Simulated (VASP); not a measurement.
# MnBr2 (P-3m1) in VASP: notebook

MnBr2 is run at these levels: PBEsol+U; tasks: single point.

All numbers are computed with VASP 6.6.1; they aren't measurements. Logs are shortened: lines on timing, memory, paths and dates and some standing lists are left out, and cuts for length are marked.

## 1. The cell of the first run

Symmetry: P-3m1, No. 164, trigonal system. Conventional cell: a = 3.820 Å, b = 3.820 Å, c = 6.190 Å, α = 90.00°, β = 90.00°, γ = 120.00°. Mn (site symmetry -3m) has 6 Br at 2.69 Å within 3.6 Å. Within 3.6 Å of Br (site symmetry 3m) lie 3 Mn at 2.69 Å.

## 2. Single point, PBEsol+U, collinear spin, ferromagnetic start

Input file INCAR:

```
  PREC = Accurate
  ENCUT = 520
  EDIFF = 1E-7
  ISMEAR = 0
  SIGMA = 0.05
  LREAL = F
  LASPH = T
  NELM = 150
  ALGO = Normal
  ISIF = 2
  LWAVE = F
  LCHARG = F
  ISPIN = 2
  MAGMOM = 5.01 0.06 0.06
  LORBIT = 11
  LMAXMIX = 4
  LDAU = T
  LDAUTYPE = 1
  LDAUL = 2 -1
  LDAUU = 5 0
  LDAUJ = 0.7 0
  LDAUPRINT = 1
  GGA = PS
  NBANDS = 24
```

Input file KPOINTS:

```
Automatic mesh
0
Gamma
  6 6 3
```

Input file POSCAR:

```
MnBr2
1.0
    3.8200014300      0.0000000000      0.0000000000
   -1.9100007100      3.3082182800      0.0000000000
    0.0000000000      0.0000000000      6.1900002400
Mn Br
1 2
Direct
    0.0000000000      0.0000000000      0.0000000000
    0.3333333333      0.6666666667      0.2500000000
    0.6666666667      0.3333333333      0.7500000000
```

Potentials or basis: VASP PAW PBE potentials, release 64 (Mn_pv, Br).

On the command line:

```console
$ cat potpaw_PBE.64/Mn_pv/POTCAR potpaw_PBE.64/Br/POTCAR > POTCAR
$ mpirun -np 1 vasp_std > vasp.out
```

OUTCAR:

```text
PREC = Accurate
   ENCUT = 520
   EDIFF = 1E-7
   ISMEAR = 0
   LREAL = F
   LASPH = T
   NELM = 150
   ISIF = 2
   ISPIN = 2
   LORBIT = 11
   GGA = PS

 ion  position               nearest neighbor table
   1  0.000  0.000  0.000-   2 2.69   3 2.69   2 2.69   3 2.69   3 2.69   2 2.69
   2  0.333  0.667  0.250-   1 2.69   1 2.69   1 2.69
   3  0.667  0.333  0.750-   1 2.69   1 2.69   1 2.69

  LATTYP: Found a hexagonal cell.
 ALAT       =     3.8200014300
 C/A-ratio  =     1.6204183044

  Lattice vectors:

 A1 = (   3.8200014300,   0.0000000000,   0.0000000000)
 A2 = (  -1.9100007100,   3.3082182800,   0.0000000000)
 A3 = (   0.0000000000,   0.0000000000,   6.1900002400)

Analysis of symmetry for initial positions (statically):
=====================================================================
 Subroutine PRICEL returns:
 Original cell was already a primitive cell.

 Routine SETGRP: Setting up the symmetry group for a
 hexagonal supercell.

 Subroutine GETGRP returns: Found 12 space group operations
 (whereof 12 operations were pure point group operations)
 out of a pool of 24 trial point group operations.

The static configuration has the point symmetry D_3d.

Analysis of symmetry for dynamics (positions and initial velocities):
=====================================================================
 Subroutine PRICEL returns:
 Original cell was already a primitive cell.

 Routine SETGRP: Setting up the symmetry group for a
 hexagonal supercell.

 Subroutine GETGRP returns: Found 12 space group operations
 (whereof 12 operations were pure point group operations)
 out of a pool of 24 trial point group operations.

The dynamic configuration has the point symmetry D_3d.

Analysis of structural, dynamic, and magnetic symmetry:
=====================================================================
 Subroutine PRICEL returns:
 Original cell was already a primitive cell.

 Routine SETGRP: Setting up the symmetry group for a
 hexagonal supercell.

 Subroutine GETGRP returns: Found 12 space group operations
 (whereof 12 operations were pure point group operations)
 out of a pool of 24 trial point group operations.

The overall configuration has the point symmetry D_3d.

 Subroutine INISYM returns: Found 12 space group operations
 (whereof 12 operations are pure point group operations),
 and found     1 'primitive' translations

----------------------------------------------------------------------------------------

                                     Primitive cell

  volume of cell :      78.2255

  direct lattice vectors                    reciprocal lattice vectors
     3.820001430  0.000000000  0.000000000     0.261780007  0.151138757  0.000000000
    -1.910000710  3.308218280  0.000000000     0.000000000  0.302277515  0.000000000
     0.000000000  0.000000000  6.190000240     0.000000000  0.000000000  0.161550882

  length of vectors
     3.820001430  3.820001427  6.190000240     0.302277515  0.302277515  0.161550882

  position of ions in fractional coordinates (direct lattice)
     0.000000000  0.000000000  0.000000000
     0.333333333  0.666666667  0.250000000
     0.666666667  0.333333333  0.750000000

  ion indices of the primitive-cell ions
   primitive index   ion index
                 1           1
                 2           2
                 3           3

----------------------------------------------------------------------------------------
[... 71 lines left out ...]
   TEBEG  =    0.0;   TEEND  =   0.0 temperature during run
   PSTRESS=    0.0 pullay stress
   NELECT =      27.0000    total number of electrons
   NUPDOWN=      -1.0000    fix difference up-down
   EMIN   =  10.00;   EMAX   =-10.00  energy-range for DOS
   EFERMI =   0.00;   METHOD = LEGACY
   ISMEAR =     0;   SIGMA  =   0.05  broadening in eV -4-tet -1-fermi 0-gaus
   EFERMI_NEDOS =   21; number of points for ismear=-14 and -15
   IALGO  =     38    algorithm
   IMIX   =      4    mixing-type and parameters
     AMIX     =   0.40;   BMIX     =  1.00
     AMIX_MAG =   1.60;   BMIX_MAG =  1.00
  volume/ion in A,a.u.               =      26.08       175.96
  Fermi-wavevector in a.u.,A,eV,Ry     =   1.148365  2.170095 17.942578  1.318742
  Thomas-Fermi vector in A             =   2.285040
   LORBIT       =     11    0 simple, 1 ext, 2 COOP (PROOUT), +10 PAW based schemes
 LDA+U is selected, type is set to LDAUTYPE =  1
   angular momentum for each species LDAUL =     2   -1
   U (eV)           for each species LDAUU =   5.0  0.0
   J (eV)           for each species LDAUJ =   0.7  0.0
   GGA     = PS    functional components
   LHFCALC =     F    Hartree Fock is set to
   AEXX    =    0.0000 exact exchange contribution
   IVDW    =     0    specifies the selected vdW correction
   LEPSILON=     F    determine dielectric tensor
   LRPA    =     F    only Hartree local field effects (RPA)
 spin polarized calculation
 Gauss-broadening in eV      SIGMA  =   0.05
  energy-cutoff  :      520.00
  volume of cell :       78.23
 maximum number of plane-waves:      2124
   NGX = 15   NGY = 15   NGZ = 23

atom =   1  type =  1  l = 2

 onsite density matrix

spin component  1

  0.9438  0.0000 -0.0000 -0.0120  0.0000
  0.0000  0.9526  0.0000  0.0000 -0.0120
 -0.0000  0.0000  0.9363  0.0000 -0.0000
 -0.0120  0.0000  0.0000  0.9526 -0.0000
  0.0000 -0.0120 -0.0000 -0.0000  0.9438

spin component  2

  0.0320  0.0000 -0.0000 -0.0280 -0.0000
  0.0000  0.0500  0.0000  0.0000 -0.0280
 -0.0000  0.0000  0.0114  0.0000 -0.0000
 -0.0280  0.0000  0.0000  0.0500 -0.0000
 -0.0000 -0.0280 -0.0000 -0.0000  0.0320

 occupancies and eigenvectors

  o =  0.0114  v =  0.0000  0.0000  0.0000  0.0000  0.0000 -0.0000 -0.0000 -1.0000 -0.0000 -0.0000      0.0000  0.0000  0.0000  0.0000  0.0000  0.0000  0.0000  0.0000  0.0000  0.0000
  o =  0.0116  v =  0.0000  0.0000  0.0000  0.0000  0.0000  0.5200 -0.4508 -0.0000  0.3789 -0.6187      0.0000  0.0000  0.0000  0.0000  0.0000  0.0000  0.0000  0.0000  0.0000  0.0000
  o =  0.0116  v =  0.0000  0.0000  0.0000  0.0000  0.0000  0.6187  0.3789 -0.0000  0.4508  0.5200      0.0000  0.0000  0.0000  0.0000  0.0000  0.0000  0.0000  0.0000  0.0000  0.0000
  o =  0.0704  v =  0.0000  0.0000  0.0000  0.0000  0.0000  0.3789  0.6187 -0.0000 -0.5200 -0.4508      0.0000  0.0000  0.0000  0.0000  0.0000  0.0000  0.0000  0.0000  0.0000  0.0000
  o =  0.0704  v =  0.0000  0.0000  0.0000  0.0000  0.0000 -0.4508  0.5200  0.0000  0.6187 -0.3789      0.0000  0.0000  0.0000  0.0000  0.0000  0.0000  0.0000  0.0000  0.0000  0.0000
  o =  0.9354  v = -0.5276  0.4381 -0.0000 -0.3683  0.6277  0.0000  0.0000  0.0000  0.0000  0.0000      0.0000  0.0000  0.0000  0.0000  0.0000  0.0000  0.0000  0.0000  0.0000  0.0000
  o =  0.9354  v = -0.6277 -0.3683 -0.0000 -0.4381 -0.5276  0.0000  0.0000  0.0000  0.0000  0.0000      0.0000  0.0000  0.0000  0.0000  0.0000  0.0000  0.0000  0.0000  0.0000  0.0000
  o =  0.9363  v =  0.0000  0.0000 -1.0000  0.0000  0.0000  0.0000  0.0000  0.0000  0.0000  0.0000      0.0000  0.0000  0.0000  0.0000  0.0000  0.0000  0.0000  0.0000  0.0000  0.0000
  o =  0.9610  v =  0.3683  0.6277 -0.0000 -0.5276 -0.4381  0.0000  0.0000  0.0000  0.0000  0.0000      0.0000  0.0000  0.0000  0.0000  0.0000  0.0000  0.0000  0.0000  0.0000  0.0000
  o =  0.9610  v = -0.4381  0.5276  0.0000  0.6277 -0.3683  0.0000  0.0000  0.0000  0.0000  0.0000      0.0000  0.0000  0.0000  0.0000  0.0000  0.0000  0.0000  0.0000  0.0000  0.0000

 number of electron      27.0000012 magnetization       5.0000089

 Free energy of the ion-electron system (eV)
  ---------------------------------------------------
  ext. energy  EPLUGINS =         0.00000000
  ---------------------------------------------------
  free energy    TOTEN  =       -14.41676456 eV

  energy without entropy =      -14.41676456  energy(sigma->0) =      -14.41676456

 E-fermi :   1.8768     XC(G=0):  -9.1317

 val. band max:        1.5732612668   @ k =   0.0000   0.0000   0.3333
 cond. band min:       4.8063648074   @ k =   0.5000  -0.0000   0.0000
 fundamental gap:      3.2331035406
 Fermi energy:         1.8768063389

 spin component 1

 k-point     1 :       0.0000    0.0000    0.0000
  band No.  band energies     occupation
      1     -47.8562      1.00000
      2     -47.8562      1.00000
      3     -47.8537      1.00000
      4     -12.9991      1.00000
      5     -12.2835      1.00000
      6      -3.3614      1.00000
[... 448 lines left out ...]
     23      11.7360      0.00000
     24      12.9618      0.00000
 Fermi energy:         1.8768063389

 spin component 2

 k-point     1 :       0.0000    0.0000    0.0000
  band No.  band energies     occupation
      1     -42.9807      1.00000
      2     -42.9807      1.00000
      3     -42.9746      1.00000
      4     -12.8895      1.00000
      5     -12.2088      1.00000
      6      -2.5334      1.00000
[... 448 lines left out ...]
     23      12.1083      0.00000
     24      13.7257      0.00000

------------------------ aborting loop because EDIFF is reached ----------------------------------------

  FORCE on cell =-STRESS in cart. coord.  units (eV):
  Direction    XX          YY          ZZ          XY          YZ          ZX
  --------------------------------------------------------------------------------------
  -------------------------------------------------------------------------------------
  Total        0.1894587      0.1894587     -0.0197956      0.0000000      0.0000000      0.0000000
  in kB        3.8804031      3.8804031     -0.4054450      0.0000000      0.0000000      0.0000000
  external PRESSURE =       2.4517870 kB  Pullay stress =       0.0000000 kB

 VOLUME and BASIS-vectors are now :
 -----------------------------------------------------------------------------
  energy-cutoff  :      520.00
  volume of cell :       78.23
      direct lattice vectors                 reciprocal lattice vectors
     3.820001430  0.000000000  0.000000000     0.261780007  0.151138757  0.000000000
    -1.910000710  3.308218280  0.000000000     0.000000000  0.302277515  0.000000000
     0.000000000  0.000000000  6.190000240     0.000000000  0.000000000  0.161550882

 POSITION                                       TOTAL-FORCE (eV/Angst)
 -----------------------------------------------------------------------------------
      0.00000      0.00000      0.00000        -0.000000      0.000000      0.000000
      0.00000      2.20548      1.54750         0.000000     -0.000000     -0.180412
      1.91000      1.10274      4.64250         0.000000      0.000000      0.180412
 -----------------------------------------------------------------------------------
    total drift:                               -0.000000     -0.000000     -0.000000

  FREE ENERGIE OF THE ION-ELECTRON SYSTEM (eV)
  ---------------------------------------------------
  free  energy   TOTEN  =       -14.4167645583 eV

  energy  without entropy=      -14.4167645583  energy(sigma->0) =      -14.41676456

 total charge

# of ion       s       p       d       tot
------------------------------------------
    1        0.209   6.156   4.888  11.252
    2        1.605   3.244   0.017   4.866
    3        1.605   3.244   0.017   4.866
--------------------------------------------------
tot          3.419  12.644   4.922  20.985

 magnetization (x)

# of ion       s       p       d       tot
------------------------------------------
    1        0.035   0.028   4.543   4.606
    2        0.006   0.040   0.005   0.051
    3        0.006   0.040   0.005   0.051
--------------------------------------------------
tot          0.047   0.109   4.552   4.708
```

It took 90 s on 1 thread of Intel Xeon 8481C, shared host; peak memory 0.23 GiB.

What came out:

* Free energy: -14.4168 eV
* Pressure: 0.2 GPa
* Largest force: 0.180 eV/Å
* Band gap on the k mesh: 3.23 eV (least direct gap 3.32 eV)
* Net moment: 5.00 μB per cell
* Site moments: Mn +4.61; Br +0.05 μB
* Valence electrons inside the program's atomic spheres: Mn 11.25; Br 4.87

Forces on the atoms (eV/Å):
```
Mn   0.000  0.000  0.000
Br   0.000  0.000 -0.180
Br   0.000  0.000  0.180
```

Eigenvalues of the final occupation matrices:
| site | spin | trace | eigenvalues |
| --- | --- | --- | --- |
| site 1 d | 1 | 4.73 | 0.94 0.94 0.94 0.96 0.96 |
| site 1 d | 2 | 0.18 | 0.01 0.01 0.01 0.07 0.07 |

Caveat: the PAW data sets were made with another functional, which shifts forces and pressure a little; this functional lacks dispersion, which binds layers or chains, so the pressure and a relaxed spacing across them are unreliable. A k mesh can miss the band edges.

## 3. Single point, PBEsol+U, collinear spin, ferromagnetic start

Input file INCAR:

```
ALGO = Normal ; EDIFF = 1E-6
ENCUT = 520 ; GGA = PS
ISIF = 2 ; ISMEAR = 0
ISPIN = 2 ; LASPH = T
LCHARG = T ; LDAU = T
LDAUJ = 0.7 0 ; LDAUL = 2 -1
LDAUPRINT = 1 ; LDAUTYPE = 1
LDAUU = 5 0 ; LELF = T
LMAXMIX = 4 ; LORBIT = 11
LREAL = F ; LVHAR = T
LWAVE = F ; MAGMOM = 5 0 0
NBANDS = 24 ; NELM = 150
PREC = Accurate ; SIGMA = 0.05
```

Input file KPOINTS:

```
k-points
0
Gamma
  6 6 3
```

POSCAR is that of step 2.

Potentials or basis: VASP PAW PBE potentials, release 64 (Mn_pv, Br).

On the command line:

```console
$ cat potpaw_PBE.64/Mn_pv/POTCAR potpaw_PBE.64/Br/POTCAR > POTCAR
$ mpirun -np 1 vasp_std > vasp.out
```

Wall time 1.7 min (1 thread of Intel Xeon 8481C, shared host); peak memory 0.23 GiB.

Results (log left out):

```yaml
Free_energy: -14.4168 eV
Pressure: 0.2 GPa
Largest_force: 0.180 eV/Å
Band_gap_on_the_k_mesh: 3.23 eV (least direct gap 3.32 eV)
Net_moment: 5.00 μB per cell
Site_moments: Mn +4.61; Br +0.05 μB
Valence_electrons_inside_the_program's_atomic_spheres: Mn 11.25; Br 4.87
```

Forces on the atoms (eV/Å):
```
Mn   0.000  0.000  0.000
Br   0.000  0.000 -0.180
Br   0.000  0.000  0.180
```

Stress tensor (GPa, compression positive):
```
 0.38  0.00  0.00
 0.00  0.38  0.00
 0.00  0.00 -0.04
```

Levels at points of the mesh, in eV from the valence-band top:
Spin up:
```
           k point  band 13  band 14  band 15  band 16  band 17  band 18  band 19  band 20
(0.00, 0.00, 0.00)    -0.76    -0.62    -0.11    -0.11     3.28     5.11     8.31     8.31
(0.50, 0.00, 0.00)    -2.54    -2.00    -0.57    -0.09     4.64     5.79     6.95     8.28
```
Spin down:
```
           k point  band 9  band 10  band 11  band 12  band 13  band 14
(0.00, 0.00, 0.00)   -0.66    -0.66    -0.53     3.83     3.97     3.97
(0.50, 0.00, 0.00)   -1.84    -1.75    -1.41     3.23     4.57     4.60
```

Eigenvalues of the final occupation matrices:
```csv
site,spin,trace,eigenvalues
site 1 d,1,4.73,0.94 0.94 0.94 0.96 0.96
site 1 d,2,0.18,0.01 0.01 0.01 0.07 0.07
```

Caveat: the PAW data sets were made with another functional, which shifts forces and pressure a little; this functional lacks dispersion, which binds layers or chains, so the pressure and a relaxed spacing across them are unreliable. The state reached can hang on the start; a lower one may exist.
